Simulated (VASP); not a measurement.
# Nb3Au (Amm2) in VASP: single point with PBEsol

Aim: the single point of Nb3Au with PBEsol.

Everything below comes from runs of VASP 6.6.1. Logs are shortened: lines on timing, memory, paths and dates and some standing lists are left out, and cuts for length are marked.

### 1 The cell of the first run

Symmetry: Amm2, No. 38, orthorhombic system. The conventional cell has a = 9.005 Å, b = 3.369 Å, c = 4.393 Å, α = 90.00°, β = 90.00°, γ = 90.00°. Nb (site symmetry m) has 10 Nb at 2.77 to 3.40 Å and 4 Au at 2.82 to 3.25 Å within 3.6 Å. Within 3.6 Å of Nb (site symmetry mm2) lie 14 Nb at 2.77 to 3.40 Å. Au (site symmetry mm2) has 6 Au at 2.77 to 3.37 Å and 8 Nb at 2.82 to 3.25 Å within 3.6 Å.

### 2 Single point, PBEsol (strained and its atoms moved)

File INCAR:

```
SYSTEM = Nb3Au
PREC = Accurate ; ENCUT = 520
EDIFF = 1E-6 ; ISMEAR = 0
SIGMA = 0.1 ; LREAL = .False.
LASPH = .True. ; NELM = 100
ALGO = Normal ; ISIF = 2
LWAVE = .False. ; LCHARG = .False.
GGA = PS ; NBANDS = 33
```

File KPOINTS:

```
regular mesh
0
Gamma
  16 16 6
  0 0 0
```

File POSCAR:

```
Nb3Au
1.0
    1.6842839895     -2.1964363283      0.0000000000
    1.6842839895      2.1964363283      0.0000000000
    0.0000000000      0.0000000000      9.0050138290
Nb Au
3 1
Direct
    0.4713491594      0.5286508406      0.7490897705
    0.0538396820     -0.0538396820      0.5000000000
    0.4713491594      0.5286508406      0.2509102295
    0.0034619991     -0.0034619991      0.0000000000
```

Potentials or basis: VASP PAW PBE potentials, release 64 (Nb_sv, Au).

The run is started by

```bash
$ cat potpaw_PBE.64/Nb_sv/POTCAR potpaw_PBE.64/Au/POTCAR > POTCAR
$ mpirun -np 1 vasp_std > vasp.out
```

OUTCAR:

```text
SYSTEM = Nb3Au
   PREC = Accurate
   ENCUT = 520
   EDIFF = 1E-6
   ISMEAR = 0
   LREAL = .False.
   LASPH = .True.
   NELM = 100
   ISIF = 2
   GGA = PS

 ion  position               nearest neighbor table
   1  0.471  0.529  0.749-   4 2.82   4 2.82   2 2.83   2 2.83   2 2.90   4 3.05   4 3.25
   2  0.054  0.946  0.500-   1 2.83   3 2.83   1 2.83   3 2.83   1 2.90   3 2.90
   3  0.471  0.529  0.251-   4 2.82   4 2.82   2 2.83   2 2.83   2 2.90   4 3.05   4 3.25
   4  0.003  0.997  0.000-   1 2.82   3 2.82   1 2.82   3 2.82   1 3.05   3 3.05   1 3.25   3 3.25

  LATTYP: Found a base centered orthorhombic cell.
 ALAT       =     3.3685679790
 B/A-ratio  =     1.3040771877
 C/A-ratio  =     2.6732468768

  Lattice vectors:

 A1 = (   1.6842839895,  -2.1964363283,   0.0000000000)
 A2 = (   1.6842839895,   2.1964363283,   0.0000000000)
 A3 = (   0.0000000000,   0.0000000000,   9.0050138290)

Analysis of symmetry for initial positions (statically):
=====================================================================
 Subroutine PRICEL returns:
 Original cell was already a primitive cell.

 Routine SETGRP: Setting up the symmetry group for a
 base centered orthorhombic supercell.

 Subroutine GETGRP returns: Found  4 space group operations
 (whereof  4 operations were pure point group operations)
 out of a pool of  8 trial point group operations.

The static configuration has the point symmetry C_2v.

Analysis of symmetry for dynamics (positions and initial velocities):
=====================================================================
 Subroutine PRICEL returns:
 Original cell was already a primitive cell.

 Routine SETGRP: Setting up the symmetry group for a
 base centered orthorhombic supercell.

 Subroutine GETGRP returns: Found  4 space group operations
 (whereof  4 operations were pure point group operations)
 out of a pool of  8 trial point group operations.

The dynamic configuration has the point symmetry C_2v.

 Subroutine INISYM returns: Found  4 space group operations
 (whereof  4 operations are pure point group operations),
 and found     1 'primitive' translations

----------------------------------------------------------------------------------------

                                     Primitive cell

  volume of cell :      66.6267

  direct lattice vectors                    reciprocal lattice vectors
     1.684283989 -2.196436328  0.000000000     0.296862051 -0.227641472  0.000000000
     1.684283989  2.196436328  0.000000000     0.296862051  0.227641472  0.000000000
     0.000000000  0.000000000  9.005013829     0.000000000  0.000000000  0.111049246

  length of vectors
     2.767877364  2.767877364  9.005013829     0.374095867  0.374095867  0.111049246

  position of ions in fractional coordinates (direct lattice)
     0.471349159  0.528650841  0.749089770
     0.053839682  0.946160318  0.500000000
     0.471349159  0.528650841  0.250910230
     0.003461999  0.996538001  0.000000000

  ion indices of the primitive-cell ions
   primitive index   ion index
                 1           1
                 2           2
                 3           3
                 4           4

----------------------------------------------------------------------------------------

 KPOINTS: regular mesh

Automatic generation of k-mesh.
 Grid dimensions read from file:
 generate k-points for:   16   16    6

 Generating k-lattice:

  Cartesian coordinates                     Fractional coordinates (reciprocal lattice)
     0.018553878 -0.014227592  0.000000000     0.062500000 -0.000000000  0.000000000
     0.018553878  0.014227592  0.000000000    -0.000000000  0.062500000  0.000000000
     0.000000000  0.000000000  0.018508208     0.000000000  0.000000000  0.166666667

  Length of vectors
     0.023380992  0.023380992  0.018508208

  Shift w.r.t. Gamma in fractional coordinates (k-lattice)
     0.000000000  0.000000000  0.000000000

 Subroutine IBZKPT returns following result:
 ===========================================

 Found    292 irreducible k-points:

 Following reciprocal coordinates:
            Coordinates               Weight
  0.000000  0.000000  0.000000      1.000000
  0.062500  0.000000  0.000000      4.000000
  0.125000  0.000000  0.000000      4.000000
  0.187500  0.000000  0.000000      4.000000
  0.250000  0.000000  0.000000      4.000000
  0.312500  0.000000  0.000000      4.000000
[... 16 lines left out ...]
 -0.125000  0.062500  0.000000      4.000000
 -0.062500  0.062500  0.000000      2.000000
 [... further k-points ...]
   k-points           NKPTS =    292   k-points in BZ     NKDIM =    292   number of bands    NBANDS=     33
   number of dos      NEDOS =    301   number of ions     NIONS =      4
   total plane-waves  NPLWV =  40320
   dimension x,y,z NGX =    24 NGY =   24 NGZ =   70
   dimension x,y,z NGXF=    48 NGYF=   48 NGZF=  140
   ions per type =               3   1
   NGX,Y,Z   is equivalent  to a cutoff of  14.42, 14.42, 12.92 a.u.
   NGXF,Y,Z  is equivalent  to a cutoff of  28.83, 28.83, 25.85 a.u.
 SYSTEM =  Nb3Au
   PREC   = accura    normal or accurate (medium, high low for compatibility)
   ISTART =      0    job   : 0-new  1-cont  2-samecut
   ICHARG =      2    charge: 1-file 2-atom 10-const
   ISPIN  =      1    spin polarized calculation?
   LNONCOLLINEAR =      F non collinear calculations
   LSORBIT =      F    spin-orbit coupling
   LASPH  =      T    aspherical Exc in radial PAW
   ENCUT  =  520.0 eV  38.22 Ry    6.18 a.u.   5.15  5.15 16.74*2*pi/ulx,y,z
   NELM   =    100;   NELMIN=  2; NELMDL= -5     # of ELM steps
   EDIFF  = 0.1E-05   stopping-criterion for ELM
   LREAL  =      F    real-space projection
   EDIFFG = 0.1E-04   stopping-criterion for IOM
   NSW    =      0    number of steps for IOM
   IBRION =     -1    ionic relax: 0-MD 1-quasi-New 2-CG
   NFREE  =      0    steps in history (QN), initial steepest desc. (CG)
   ISIF   =      2    stress and relaxation
   ISYM   =      2    0-nonsym 1-usesym 2-fastsym
   POTIM  = 0.5000    time-step for ionic-motion
   TEBEG  =    0.0;   TEEND  =   0.0 temperature during run
   PSTRESS=    0.0 pullay stress
   NELECT =      50.0000    total number of electrons
   NUPDOWN=      -1.0000    fix difference up-down
   EMIN   =  10.00;   EMAX   =-10.00  energy-range for DOS
   EFERMI =   0.00;   METHOD = LEGACY
   ISMEAR =     0;   SIGMA  =   0.10  broadening in eV -4-tet -1-fermi 0-gaus
   EFERMI_NEDOS =   21; number of points for ismear=-14 and -15
   IALGO  =     38    algorithm
   IMIX   =      4    mixing-type and parameters
     AMIX     =   0.40;   BMIX     =  1.00
     AMIX_MAG =   1.60;   BMIX_MAG =  1.00
  volume/ion in A,a.u.               =      16.66       112.40
  Fermi-wavevector in a.u.,A,eV,Ry     =   1.487700  2.811346 30.113116  2.213252
  Thomas-Fermi vector in A             =   2.600828
   LORBIT       =      0    0 simple, 1 ext, 2 COOP (PROOUT), +10 PAW based schemes
   GGA     = PS    functional components
   LHFCALC =     F    Hartree Fock is set to
   AEXX    =    0.0000 exact exchange contribution
   IVDW    =     0    specifies the selected vdW correction
   LEPSILON=     F    determine dielectric tensor
   LRPA    =     F    only Hartree local field effects (RPA)
 non-spin polarized calculation
 Gauss-broadening in eV      SIGMA  =   0.10
  energy-cutoff  :      520.00
  volume of cell :       66.63
 maximum number of plane-waves:      1826
 NGX is ok and might be reduce to    24
   NGX = 11   NGY = 11   NGZ = 33

 number of electron      49.9999995 magnetization

 Free energy of the ion-electron system (eV)
  ---------------------------------------------------
  ext. energy  EPLUGINS =         0.00000000
  ---------------------------------------------------
  free energy    TOTEN  =       -36.83457720 eV

  energy without entropy =      -36.81908300  energy(sigma->0) =      -36.82683010

 E-fermi :  11.9404     XC(G=0): -13.0419

 val. band max:       11.9343421729   @ k =  -0.1875   0.1250   0.3333
 cond. band min:      11.9406837971   @ k =   0.4375   0.2500   0.0000
 fundamental gap:      0.0063416242
 Fermi energy:        11.9404307737

 k-point     1 :       0.0000    0.0000    0.0000
  band No.  band energies     occupation
      1     -42.6591      2.00000
      2     -42.6226      2.00000
      3     -42.2178      2.00000
      4     -19.2669      2.00000
      5     -18.8491      2.00000
      6     -18.2069      2.00000
[... 25 lines left out ...]
     32      15.3893      0.00000
     33      15.5171      0.00000

 k-point     2 :       0.0625    0.0000    0.0000
  band No.  band energies     occupation
      1     -42.6517      2.00000
      2     -42.6164      2.00000
      3     -42.2127      2.00000
      4     -19.2533      2.00000
      5     -18.8490      2.00000
      6     -18.2291      2.00000
[... 25 lines left out ...]
     32      15.3761      0.00000
     33      15.4394      0.00000

 k-point     3 :       0.1250    0.0000    0.0000
  band No.  band energies     occupation
      1     -42.6305      2.00000
      2     -42.5986      2.00000
      3     -42.1981      2.00000
      4     -19.2147      2.00000
      5     -18.8520      2.00000
      6     -18.3221      2.00000
[... 25 lines left out ...]
     32      15.2674      0.00000
     33      15.2684      0.00000

 k-point     4 :       0.1875    0.0000    0.0000
  band No.  band energies     occupation
      1     -42.5986      2.00000
      2     -42.5718      2.00000
      3     -42.1764      2.00000
      4     -19.1595      2.00000
      5     -18.8697      2.00000
      6     -18.5127      2.00000
[... 25 lines left out ...]
     32      15.1306      0.00000
     33      15.2630      0.00000

 k-point     5 :       0.2500    0.0000    0.0000
  band No.  band energies     occupation
      1     -42.5604      2.00000
      2     -42.5399      2.00000
      3     -42.1507      2.00000
      4     -19.1130      2.00000
      5     -18.9239      2.00000
      6     -18.7120      2.00000
[... 604 lines left out ...]
 k-point    22 :      -0.1875    0.0625    0.0000
  band No.  band energies     occupation
      1     -42.5973      2.00000
      2     -42.5686      2.00000
      3     -42.1712      2.00000
      4     -19.1637      2.00000
      5     -18.8447      2.00000
      6     -18.4711      2.00000
[... 25 lines left out ...]
     32      14.8012      0.00000
     33      15.1712      0.00000

 k-point    23 :      -0.1250    0.0625    0.0000
  band No.  band energies     occupation
      1     -42.6276      2.00000
      2     -42.5946      2.00000
      3     -42.1931      2.00000
      4     -19.2147      2.00000
      5     -18.8362      2.00000
      6     -18.3057      2.00000
[... 25 lines left out ...]
     32      14.8089      0.00000
     33      15.3068      0.00000

 k-point    24 :      -0.0625    0.0625    0.0000
  band No.  band energies     occupation
      1     -42.6466      2.00000
      2     -42.6113      2.00000
      3     -42.2076      2.00000
      4     -19.2468      2.00000
      5     -18.8414      2.00000
      6     -18.2381      2.00000
[... 25 lines left out ...]
     32      15.1421      0.00000
     33      15.3917      0.00000

 [... further k-points ...]

------------------------ aborting loop because EDIFF is reached ----------------------------------------

  FORCE on cell =-STRESS in cart. coord.  units (eV):
  Direction    XX          YY          ZZ          XY          YZ          ZX
  --------------------------------------------------------------------------------------
  -------------------------------------------------------------------------------------
  Total        3.3211370      1.6688297      5.7449518      0.0000000      0.0000000      0.0000000
  in kB       79.8636322     40.1304731    138.1492876      0.0000000      0.0000000      0.0000000
  external PRESSURE =      86.0477976 kB  Pullay stress =       0.0000000 kB

 VOLUME and BASIS-vectors are now :
 -----------------------------------------------------------------------------
  energy-cutoff  :      520.00
  volume of cell :       66.63
      direct lattice vectors                 reciprocal lattice vectors
     1.684283989 -2.196436328  0.000000000     0.296862051 -0.227641472  0.000000000
     1.684283989  2.196436328  0.000000000     0.296862051  0.227641472  0.000000000
     0.000000000  0.000000000  9.005013829     0.000000000  0.000000000  0.111049246

 POSITION                                       TOTAL-FORCE (eV/Angst)
 -----------------------------------------------------------------------------------
      1.68428      0.12586      6.74556         0.000000     -0.765837      0.591607
      1.68428      1.95993      4.50251         0.000000      1.460694      0.000000
      1.68428      0.12586      2.25945         0.000000     -0.765837     -0.591607
      1.68428      2.18123      0.00000         0.000000      0.070980      0.000000
 -----------------------------------------------------------------------------------
    total drift:                                0.000000      0.000124      0.000000

  FREE ENERGIE OF THE ION-ELECTRON SYSTEM (eV)
  ---------------------------------------------------
  free  energy   TOTEN  =       -36.8345772022 eV

  energy  without entropy=      -36.8190829997  energy(sigma->0) =      -36.82683010
```

Run time: 9.3 min. Hardware: 1 thread of Intel Xeon Platinum 8488C (Sapphire Rapids), shared host; peak memory 0.61 GiB.

Results:

```yaml
Free_energy: -36.8346 eV
Pressure: 8.6 GPa
Largest_force: 1.461 eV/Å
Band_gap_on_the_k_mesh: zero (band 25 reaches 13.28 eV, above the bottom of band 26 at 11.48 eV)
```

Forces in eV/Å, atoms in the order of the input:
```
Nb   0.000 -0.766  0.592
Nb   0.000  1.461  0.000
Nb   0.000 -0.766 -0.592
Au   0.000  0.071  0.000
```

Stress tensor (GPa, compression positive):
```
 7.99  0.00  0.00
 0.00  4.01  0.00
 0.00  0.00 13.81
```

Caveat: the cell differs from its parent crystal (strained and its atoms moved); the PAW data sets were made with another functional, which shifts forces and pressure a little; spin-orbit coupling is left out, which moves the levels of the heavy elements.
